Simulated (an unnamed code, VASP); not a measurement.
# Cross-check of MgGa35N36 between VASP and the unnamed code

Wanted: the spread between two codes on one cell, functional and k mesh. The structure shown is the end of the VASP relaxation below.

Method: plane waves, with VASP 6.6.1 beside it; single point at PBEsol, in the unnamed code.

**1. Starting point**

The cell holds 72 atoms: 1 Mg, 35 Ga and 36 N. Its edges and angles: a = 9.652 Å, b = 9.652 Å, c = 10.473 Å, α = 90.0°, β = 90.0°, γ = 120.0°. It derives from GaN. Nearest the centre at fractional (0.222, 0.111, 0.250): Mg1 at 0.00 Å, N59 at 2.03 Å, N61 at 2.04 Å, N55 at 2.04 Å, N37 at 2.04 Å, Ga26 at 3.20 Å, Ga20 at 3.21 Å, Ga24 at 3.21 Å.

As a file:

```xyz
72
Lattice="9.6519 0.0000 0.0000 -4.8260 8.3588 0.0000 0.0000 0.0000 10.4726" Properties=species:S:1:pos:R:3 pbc="T T T"
Mg    1.6080    0.9299    2.6122
Ga    1.6064    0.9298    7.8497
Ga   -0.0027    3.7059    2.6120
Ga   -0.0015    3.7187    7.8492
Ga   -1.6209    6.5048    2.6103
Ga   -1.6070    6.5007    7.8491
Ga    4.8182    0.9381    2.6116
Ga    4.8265    0.9271    7.8496
Ga    3.2233    3.7050    2.6126
Ga    3.2187    3.7176    7.8495
Ga    1.6085    6.5010    2.6129
Ga    1.6084    6.5011    7.8487
Ga    8.0495    0.9402    2.6132
Ga    8.0390    0.9274    7.8509
Ga    6.4367    3.7158    2.6114
Ga    6.4344    3.7158    7.8511
Ga    4.8376    6.5046    2.6104
Ga    4.8223    6.4994    7.8507
Ga    0.0101    1.8527    5.2415
Ga   -0.0107    1.8614    0.0084
Ga   -1.6086    4.6471    5.2258
Ga   -1.6080    4.6434    0.0024
Ga   -3.2177    7.4467    5.2424
Ga   -3.2212    7.4191    0.0064
Ga    3.2040    1.8527    5.2410
Ga    3.2226    1.8607    0.0088
Ga    1.6095    4.6421    5.2258
Ga    1.6082    4.6404   10.4704
Ga   -0.0017    7.4316    5.2231
Ga   -0.0045    7.4281   10.4720
Ga    6.4314    1.8580    5.2298
Ga    6.4302    1.8539    0.0041
Ga    4.8270    4.6470    5.2257
Ga    4.8233    4.6425    0.0050
Ga    3.2196    7.4337    5.2248
Ga    3.2138    7.4293    0.0004
N     1.6069    0.9310    4.6553
N     1.6053    0.9283    9.8265
N    -0.0014    3.7165    4.5897
N    -0.0007    3.7205    9.8171
N    -1.6115    6.5038    4.5886
N    -1.6059    6.4973    9.8173
N     4.8239    0.9313    4.5896
N     4.8279    0.9231    9.8180
N     3.2199    3.7163    4.5898
N     3.2170    3.7200    9.8176
N     1.6100    6.5015    4.5856
N     1.6057    6.4995    9.8229
N     8.0411    0.9331    4.5906
N     8.0349    0.9243    9.8192
N     6.4353    3.7154    4.5846
N     6.4333    3.7136    9.8258
N     4.8276    6.5036    4.5882
N     4.8166    6.4964    9.8190
N    -0.0572    1.8911    1.9465
N    -0.0089    1.8622    7.2203
N    -1.6062    4.6463    1.9717
N    -1.6111    4.6442    7.2010
N    -3.2178    7.3671    1.9436
N    -3.2186    7.4234    7.2211
N     3.2731    1.8907    1.9453
N     3.2224    1.8614    7.2198
N     1.6102    4.6444    1.9712
N     1.6089    4.6451    7.2008
N     0.0013    7.4298    1.9722
N     0.0013    7.4292    7.1991
N     6.4332    1.8572    1.9727
N     6.4328    1.8598    7.2038
N     4.8260    4.6453    1.9737
N     4.8282    4.6432    7.2013
N     3.2160    7.4314    1.9731
N     3.2157    7.4297    7.2005
```

**2. VASP: relaxation, PBEsol**

This run makes the geometry at which the two programs are then compared.

Lines of VASP's logs that name or quote its potential files are left out.

INCAR reads:

```
SYSTEM = MgGa35N36
PREC = Normal
ENCUT = 400
EDIFF = 1E-05
NELM = 120
ISMEAR = 0
SIGMA = 0.05
LREAL = Auto
ALGO = Fast
GGA = PS
ISPIN = 2
MAGMOM = 0.6 0 0 0 0 0 0 0 0 0 0 0 0 0 0 0 0 0 0 0 0 0 0 0 0 0 0 0 0 0 0 0 0 0 0 0 0.6 0 0 0 0 0 0 0 0 0 0 0 0 0 0 0 0 0 0.6 0 0 0 0 0 0.6 0 0 0 0 0 0 0 0 0 0 0
LORBIT = 11
LWAVE = True
LCHARG = .TRUE.
NCORE = 8
IBRION = 2
NSW = 50
ISIF = 2
EDIFFG = -0.03
POTIM = 0.4
MAXMIX = 40
ISYM = 0
```

POSCAR reads:

```
MgGa35N36
1.0
    9.6519319482      0.0000000000      0.0000000000
   -4.8259659741      8.3588182626      0.0000000000
    0.0000000000      0.0000000000     10.4725957030
Mg Ga N
1 35 36
Direct
    0.2223759500      0.1106369800      0.2514216500
    0.2222222200      0.1111111100      0.7495870800
    0.2279748500      0.4478435400      0.2475711500
    0.2222222200      0.4444444400      0.7495870800
    0.2146029700      0.7769925300      0.2460180200
    0.2222222200      0.7777777800      0.7495870800
    0.5587057800      0.1148527200      0.2492188800
    0.5555555600      0.1111111100      0.7495870800
    0.5585324200      0.4447818600      0.2474572400
    0.5555555600      0.4444444400      0.7495870800
    0.5555555600      0.7777777800      0.2495870800
    0.5555555600      0.7777777800      0.7495870800
    0.8866240700      0.1106459200      0.2518328700
    0.8888888900      0.1111111100      0.7495870800
    0.8888888900      0.4444444400      0.2495870800
    0.8888888900      0.4444444400      0.7495870800
    0.8968486700      0.7824977200      0.2506108400
    0.8888888900      0.7777777800      0.7495870800
    0.1078157000      0.2236403200      0.5008184800
    0.1111496300      0.2179723900      0.9976915500
    0.1111111100      0.5555555600      0.4995870800
    0.1111111100      0.5555555600      0.9995870800
    0.1184022400      0.8936277000      0.5014013900
    0.1043555600      0.8890756200      0.0015455800
    0.4464561000      0.2200045400      0.5048064500
    0.4391531800      0.2198479800      0.0022656400
    0.4444444400      0.5555555600      0.4995870800
    0.4444444400      0.5555555600      0.9995870800
    0.4444444400      0.8888888900      0.4995870800
    0.4444444400      0.8888888900      0.9995870800
    0.7777777800      0.2222222200      0.4995870800
    0.7777777800      0.2222222200      0.9995870800
    0.7777777800      0.5555555600      0.4995870800
    0.7777777800      0.5555555600      0.9995870800
    0.7777777800      0.8888888900      0.4995870800
    0.7777777800      0.8888888900      0.9995870800
    0.2159217100      0.1124978000      0.4362467400
    0.2224260400      0.1108394200      0.9384919000
    0.2222222200      0.4444444400      0.4379129200
    0.2222222200      0.4444444400      0.9379129200
    0.2222222200      0.7777777800      0.4379129200
    0.2222222200      0.7777777800      0.9379129200
    0.5555555600      0.1111111100      0.4379129200
    0.5555555600      0.1111111100      0.9379129200
    0.5555555600      0.4444444400      0.4379129200
    0.5555555600      0.4444444400      0.9379129200
    0.5555555600      0.7777777800      0.4379129200
    0.5555555600      0.7777777800      0.9379129200
    0.8888888900      0.1111111100      0.4379129200
    0.8888888900      0.1111111100      0.9379129200
    0.8888888900      0.4444444400      0.4379129200
    0.8888888900      0.4444444400      0.9379129200
    0.8888888900      0.7777777800      0.4379129200
    0.8888888900      0.7777777800      0.9379129200
    0.1090399600      0.2213746600      0.1931164300
    0.1111111100      0.2222222200      0.6879129200
    0.1111111100      0.5555555600      0.1879129200
    0.1111111100      0.5555555600      0.6879129200
    0.1127439000      0.8883426600      0.1836907900
    0.1111111100      0.8888888900      0.6879129200
    0.4419373300      0.2184793700      0.1896692800
    0.4444444400      0.2222222200      0.6879129200
    0.4444444400      0.5555555600      0.1879129200
    0.4444444400      0.5555555600      0.6879129200
    0.4444444400      0.8888888900      0.1879129200
    0.4444444400      0.8888888900      0.6879129200
    0.7777777800      0.2222222200      0.1879129200
    0.7777777800      0.2222222200      0.6879129200
    0.7777777800      0.5555555600      0.1879129200
    0.7777777800      0.5555555600      0.6879129200
    0.7777777800      0.8888888900      0.1879129200
    0.7777777800      0.8888888900      0.6879129200
```

KPOINTS reads:

```
Automatic mesh
0
Gamma
2 2 1
0 0 0
```

PAW data sets: Mg, Ga and N (PBE family, release 64).

Run with:

```console
mpirun -np 8 vasp_std
```

Numbers of over 12 decimals in the logs are rounded to 6 here.

Log:

```text
[banner, memory and clock lines left out]
running    8 mpi-ranks, on    1 nodes
[...]
|                                                                             |
|           W    W    AA    RRRRR   N    N  II  N    N   GGGG   !!!           |
|           W    W   A  A   R    R  NN   N  II  NN   N  G    G  !!!           |
|           W    W  A    A  R    R  N N  N  II  N N  N  G       !!!           |
|           W WW W  AAAAAA  RRRRR   N  N N  II  N  N N  G  GGG   !            |
|           WW  WW  A    A  R   R   N   NN  II  N   NN  G    G                |
|           W    W  A    A  R    R  N    N  II  N    N   GGGG   !!!           |
|                                                                             |
|     For optimal performance we recommend to set                             |
|       NCORE = 2 up to number-of-cores-per-socket                            |
|     NCORE specifies how many cores store one orbital (NPAR=cpu/NCORE).      |
|     This setting can greatly improve the performance of VASP for DFT.       |
[...]
1 F= -.46698242E+03 E0= -.46697462E+03  d E =-.466982E+03  mag=     0.0007
[... from here on, the cycles between the ionic steps are left out ...]
   3 F= -.46760104E+03 E0= -.46759227E+03  d E =-.618614E+00  mag=    -0.0001
   4 F= -.46766032E+03 E0= -.46765167E+03  d E =-.592771E-01  mag=     0.0002
   5 F= -.46766222E+03 E0= -.46765361E+03  d E =-.611818E-01  mag=     0.0000
   6 F= -.46767621E+03 E0= -.46766773E+03  d E =-.139932E-01  mag=     0.0000
   7 F= -.46767731E+03 E0= -.46766888E+03  d E =-.150871E-01  mag=     0.0001
   8 F= -.46768140E+03 E0= -.46767310E+03  d E =-.409382E-02  mag=     0.0000
   9 F= -.46768152E+03 E0= -.46767324E+03  d E =-.420800E-02  mag=     0.0000
  10 F= -.46768352E+03 E0= -.46767523E+03  d E =-.200764E-02  mag=    -0.0001
  11 F= -.46768356E+03 E0= -.46767527E+03  d E =-.204220E-02  mag=    -0.0002
  12 F= -.46768434E+03 E0= -.46767603E+03  d E =-.786295E-03  mag=    -0.0002
  13 F= -.46768435E+03 E0= -.46767604E+03  d E =-.792289E-03  mag=    -0.0001
  14 F= -.46768480E+03 E0= -.46767647E+03  d E =-.445659E-03  mag=     0.0002
 trial-energy change:   -0.000446  1 .order   -0.000447   -0.000824   -0.000069
 step:   1.3144(harm=  1.3144)  dis= 0.00181  next Energy=  -467.684800 (dE=-0.450E-03)
 reached required accuracy - stopping structural energy minimisation
 writing wavefunctions
```

Parts of OUTCAR (step 2):

```text
  FREE ENERGIE OF THE ION-ELECTRON SYSTEM (eV)
  ---------------------------------------------------
  free  energy   TOTEN  =      -467.6847956595 eV

  energy  without entropy=     -467.6681367005  energy(sigma->0) =     -467.67646618

 reached required accuracy - stopping structural energy minimisation

 magnetization (x)
# of ion       s       p       d       tot
------------------------------------------
    1        0.000   0.000   0.000   0.000
    2       -0.000  -0.000  -0.000  -0.000
    3        0.000   0.000  -0.000   0.000
    4       -0.000  -0.000  -0.000  -0.000
    5        0.000  -0.000  -0.000   0.000
    6        0.000  -0.000  -0.000  -0.000
    7        0.000   0.000   0.000   0.000
    8        0.000  -0.000  -0.000  -0.000
    9        0.000   0.000   0.000   0.000
   10        0.000   0.000  -0.000   0.000
   11        0.000   0.000  -0.000   0.000
   12       -0.000  -0.000  -0.000  -0.000
   13        0.000   0.000  -0.000   0.000
[...]
--------------------------------------------------
tot          0.000  -0.000  -0.000   0.000
```

The data set Ga keeps the semicore shell frozen, which is cheaper and a little less accurate.

[end of part 1 of 2]

[Lines on the potential files, build, host, timing and source positions are cut from VASP's logs without a mark.]

[Logs are printed without paths, hosts, clocks, repeated set-up lines and the standing remarks that a program may print on its own settings, such as how far it seeks lower states.]

[Hosts, paths, dates, database ids (printed as entryN), source tags and the programs' standing remarks are cut or masked in the printed files.]
